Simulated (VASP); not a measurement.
# ZrNi (Cmcm) in VASP: single point with PBE

Aim: the single point of ZrNi with PBE.

Program: VASP 6.6.1. These are calculated values, not measurements. Logs are shortened: lines on timing, memory, paths and dates and some standing lists are left out, and cuts for length are marked.

**1. Starting point**

Symmetry: Cmcm, No. 63, orthorhombic system. The conventional cell has a = 3.268 Å, b = 9.937 Å, c = 4.101 Å, α = 90.00°, β = 90.00°, γ = 90.00°. Around Ni (site symmetry m2m) lie 2 Ni at 2.62 Å and 7 Zr at 2.68 to 2.77 Å. Zr (site symmetry m2m) is surrounded by 7 Ni at 2.68 to 2.77 Å.

**2. Single point, PBE, collinear spin, typed start**

INCAR

```
SYSTEM = ZrNi
PREC = Accurate
ENCUT = 520
EDIFF = 1E-7
ISMEAR = 0
SIGMA = 0.1
LREAL = .FALSE.
LASPH = .TRUE.
NELM = 150
ALGO = Fast
ISIF = 2
LWAVE = .FALSE.
LCHARG = .FALSE.
ISPIN = 2
MAGMOM = 0.6 0.6 0 0
LORBIT = 11
NUPDOWN = 1.2
LMAXMIX = 4
GGA = PE
NBANDS = 34
```

KPOINTS

```
Automatic mesh
0
G
  8 8 6
  0 0 0
```

POSCAR

```
ZrNi
1.0
    1.6340000000     -4.9685000000      0.0000000000
    1.6340000000      4.9685000000      0.0000000000
    0.0000000000      0.0000000000      4.1010000000
Ni Zr
2 2
Direct
    0.9183000000      0.0817000000      0.2500000000
    0.0817000000      0.9183000000      0.7500000000
    0.6391000000      0.3609000000      0.2500000000
    0.3609000000      0.6391000000      0.7500000000
```

Potentials or basis: VASP PAW PBE potentials, release 64 (Ni, Zr_sv).

Command:

```sh
cat potpaw_PBE.64/Ni/POTCAR potpaw_PBE.64/Zr_sv/POTCAR > POTCAR
mpirun -np 1 vasp_std > vasp.out
```

OUTCAR:

```text
SYSTEM = ZrNi
   PREC = Accurate
   ENCUT = 520
   EDIFF = 1E-7
   ISMEAR = 0
   LREAL = .FALSE.
   LASPH = .TRUE.
   NELM = 150
   ISIF = 2
   ISPIN = 2
   LORBIT = 11
   NUPDOWN = 1.2
   GGA = PE

 ion  position               nearest neighbor table
   1  0.918  0.082  0.250-   2 2.62   2 2.62   4 2.68   4 2.68   4 2.68   4 2.68   3 2.74   3 2.74
                             3 2.77
   2  0.082  0.918  0.750-   1 2.62   1 2.62   3 2.68   3 2.68   3 2.68   3 2.68   4 2.74   4 2.74
                             4 2.77
   3  0.639  0.361  0.250-   2 2.68   2 2.68   2 2.68   2 2.68   1 2.74   1 2.74   1 2.77   4 3.43
                             4 3.43   4 3.43   4 3.43   4 3.44   4 3.44
   4  0.361  0.639  0.750-   1 2.68   1 2.68   1 2.68   1 2.68   2 2.74   2 2.74   2 2.77   3 3.43
                             3 3.43   3 3.43   3 3.43   3 3.44   3 3.44

  LATTYP: Found a base centered orthorhombic cell.
 ALAT       =     3.2680000000
 B/A-ratio  =     3.0406976744
 C/A-ratio  =     1.2548959608

  Lattice vectors:

 A1 = (   1.6340000000,  -4.9685000000,   0.0000000000)
 A2 = (   1.6340000000,   4.9685000000,   0.0000000000)
 A3 = (   0.0000000000,   0.0000000000,   4.1010000000)

Analysis of symmetry for initial positions (statically):
=====================================================================
 Subroutine PRICEL returns:
 Original cell was already a primitive cell.

 Routine SETGRP: Setting up the symmetry group for a
 base centered orthorhombic supercell.

 Subroutine GETGRP returns: Found  8 space group operations
 (whereof  4 operations were pure point group operations)
 out of a pool of  8 trial point group operations.

The static configuration has the point symmetry C_2h.
 The point group associated with its full space group is D_2h.

Analysis of symmetry for dynamics (positions and initial velocities):
=====================================================================
 Subroutine PRICEL returns:
 Original cell was already a primitive cell.

 Routine SETGRP: Setting up the symmetry group for a
 base centered orthorhombic supercell.

 Subroutine GETGRP returns: Found  8 space group operations
 (whereof  4 operations were pure point group operations)
 out of a pool of  8 trial point group operations.

The dynamic configuration has the point symmetry C_2h.
 The point group associated with its full space group is D_2h.

Analysis of structural, dynamic, and magnetic symmetry:
=====================================================================
 Subroutine PRICEL returns:
 Original cell was already a primitive cell.

 Routine SETGRP: Setting up the symmetry group for a
 base centered orthorhombic supercell.

 Subroutine GETGRP returns: Found  8 space group operations
 (whereof  4 operations were pure point group operations)
 out of a pool of  8 trial point group operations.

[... 133 lines left out ...]
   IVDW    =     0    specifies the selected vdW correction
   LEPSILON=     F    determine dielectric tensor
   LRPA    =     F    only Hartree local field effects (RPA)
 spin polarized calculation
 RMM-DIIS sequential band-by-band and
 Gauss-broadening in eV      SIGMA  =   0.10
  energy-cutoff  :      520.00
  volume of cell :       66.59
 maximum number of plane-waves:      1812
   NGX = 19   NGY = 19   NGZ = 15

 number of electron      44.0000001 magnetization       1.2000000

 Free energy of the ion-electron system (eV)
  ---------------------------------------------------
  ext. energy  EPLUGINS =         0.00000000
  ---------------------------------------------------
  free energy    TOTEN  =       -29.71327442 eV

  energy without entropy =      -29.69129040  energy(sigma->0) =      -29.70228241

 E-fermi :   9.1863     XC(G=0): -11.8941

 val. band max:        9.6606133895   @ k =   0.5000   0.3750   0.0000
 cond. band min:       9.1893986032   @ k =  -0.2500   0.1250   0.0000
 fundamental gap:     -0.4712147863
 Fermi energy:         9.6689132785

 spin component 1

 k-point     1 :       0.0000    0.0000    0.0000
  band No.  band energies     occupation
      1     -39.4559      1.00000
      2     -39.3932      1.00000
      3     -17.6685      1.00000
      4     -17.5961      1.00000
      5     -17.3539      1.00000
      6     -17.3065      1.00000
[... 877 lines left out ...]
     33      18.0164      0.00000
     34      18.9911      0.00000

 [... further k-points ...]

 spin component 2

 k-point     1 :       0.0000    0.0000    0.0000
  band No.  band energies     occupation
      1     -39.3121      1.00000
      2     -39.2504      1.00000
      3     -17.4921      1.00000
      4     -17.4443      1.00000
      5     -17.2061      1.00000
      6     -17.1287      1.00000
[... 877 lines left out ...]
     33      18.2463      0.00000
     34      18.5397      0.00000

 [... further k-points ...]
[... 5 lines left out ...]
  --------------------------------------------------------------------------------------
  -------------------------------------------------------------------------------------
  Total        1.0204823      0.4235423      0.5735388      0.0000000      0.0000000      0.0000000
  in kB       24.5538143     10.1908472     13.7999101      0.0000000      0.0000000      0.0000000
  external PRESSURE =      16.1815239 kB  Pullay stress =       0.0000000 kB

 VOLUME and BASIS-vectors are now :
 -----------------------------------------------------------------------------
  energy-cutoff  :      520.00
  volume of cell :       66.59
      direct lattice vectors                 reciprocal lattice vectors
     1.634000000 -4.968500000  0.000000000     0.305997552 -0.100633994  0.000000000
     1.634000000  4.968500000  0.000000000     0.305997552  0.100633994  0.000000000
     0.000000000  0.000000000  4.101000000     0.000000000  0.000000000  0.243842965

 POSITION                                       TOTAL-FORCE (eV/Angst)
 -----------------------------------------------------------------------------------
      1.63400     -4.15665      1.02525         0.000000     -0.083360      0.000000
      1.63400      4.15665      3.07575         0.000000      0.083360     -0.000000
      1.63400     -1.38224      1.02525         0.000000     -0.186337     -0.000000
      1.63400      1.38224      3.07575         0.000000      0.186337     -0.000000
 -----------------------------------------------------------------------------------
    total drift:                               -0.000000     -0.000000      0.000000

  FREE ENERGIE OF THE ION-ELECTRON SYSTEM (eV)
  ---------------------------------------------------
  free  energy   TOTEN  =       -29.7132744161 eV

  energy  without entropy=      -29.6912903960  energy(sigma->0) =      -29.70228241

 total charge

# of ion       s       p       d       tot
------------------------------------------
    1        0.594   0.456   8.330   9.379
    2        0.594   0.456   8.330   9.379
    3        2.218   5.986   1.581   9.785
    4        2.218   5.986   1.581   9.785
--------------------------------------------------
tot          5.625  12.883  19.821  38.329

 magnetization (x)

# of ion       s       p       d       tot
------------------------------------------
    1        0.006   0.055   0.108   0.169
    2        0.006   0.055   0.108   0.169
    3        0.004   0.017   0.210   0.231
    4        0.004   0.017   0.210   0.231
--------------------------------------------------
tot          0.020   0.144   0.635   0.800
```

OSZICAR:

```text
N       E                     dE             d eps       ncg     rms          rms(c)
DAV:   1     0.459530307114E+03    0.45953E+03   -0.20266E+04 11440   0.150E+03
DAV:   2     0.121545945465E+02   -0.44738E+03   -0.42598E+03 11672   0.403E+02
DAV:   3    -0.277922130427E+02   -0.39947E+02   -0.37802E+02 15894   0.125E+02
[... 37 lines left out ...]
RMM:  41    -0.297132738000E+02   -0.17677E-06   -0.16662E-06  7016   0.371E-03    0.219E-03
RMM:  42    -0.297132739636E+02   -0.16363E-06   -0.14311E-06  7002   0.357E-03    0.234E-03
RMM:  43    -0.297132741037E+02   -0.14010E-06   -0.13944E-06  6862   0.339E-03    0.225E-03
RMM:  44    -0.297132742085E+02   -0.10476E-06   -0.11716E-06  6739   0.324E-03    0.242E-03
RMM:  45    -0.297132743204E+02   -0.11187E-06   -0.11421E-06  6601   0.307E-03    0.235E-03
RMM:  46    -0.297132744161E+02   -0.95730E-07   -0.98641E-07  6581   0.299E-03
   1 F= -.29713274E+02 E0= -.29702282E+02  d E =-.219840E-01  mag=     1.2000
```

stdout:

```text
POSCAR found type information on POSCAR NiZr
[... 61 lines left out ...]
 num prob  num prob  num prob  num prob  num prob  num prob  num prob  num prob  num prob  num prob  num prob  num prob  num prob  num prob  num prob  num prob  num prob  num prob  num prob  num prob  num prob  num prob  num prob  num prob  num prob  num prob  num prob  num prob  num prob  num prob  num prob  num prob  num prob  num prob  num prob  num prob  num prob  num prob  num prob  num prob  num prob  num prob  num prob  num prob  num prob  num prob  num prob  num prob  num prob  num prob  num prob  num prob  num prob  num prob  num prob  num prob  num prob  num prob  num prob  num prob  num prob  num prob  num prob  num prob  n
```

It took 17 min on 1 thread of AMD EPYC 9R45 (Zen 5), shared host; peak memory 0.42 GiB.

Results:

* Free energy: -29.7133 eV
* Pressure: 1.6 GPa
* Largest force: 0.186 eV/Å
* Net moment: 1.20 μB per cell
* Site moments: Ni +0.17; Zr +0.23 μB
* Valence electrons inside the program's atomic spheres: Ni 9.38; Zr 9.79

Forces in eV/Å, atoms in the order of the input:
```
Ni   0.000 -0.083  0.000
Ni   0.000  0.083  0.000
Zr   0.000 -0.186  0.000
Zr   0.000  0.186  0.000
```

Caveat: the total moment is fixed, so each spin has its own Fermi level.
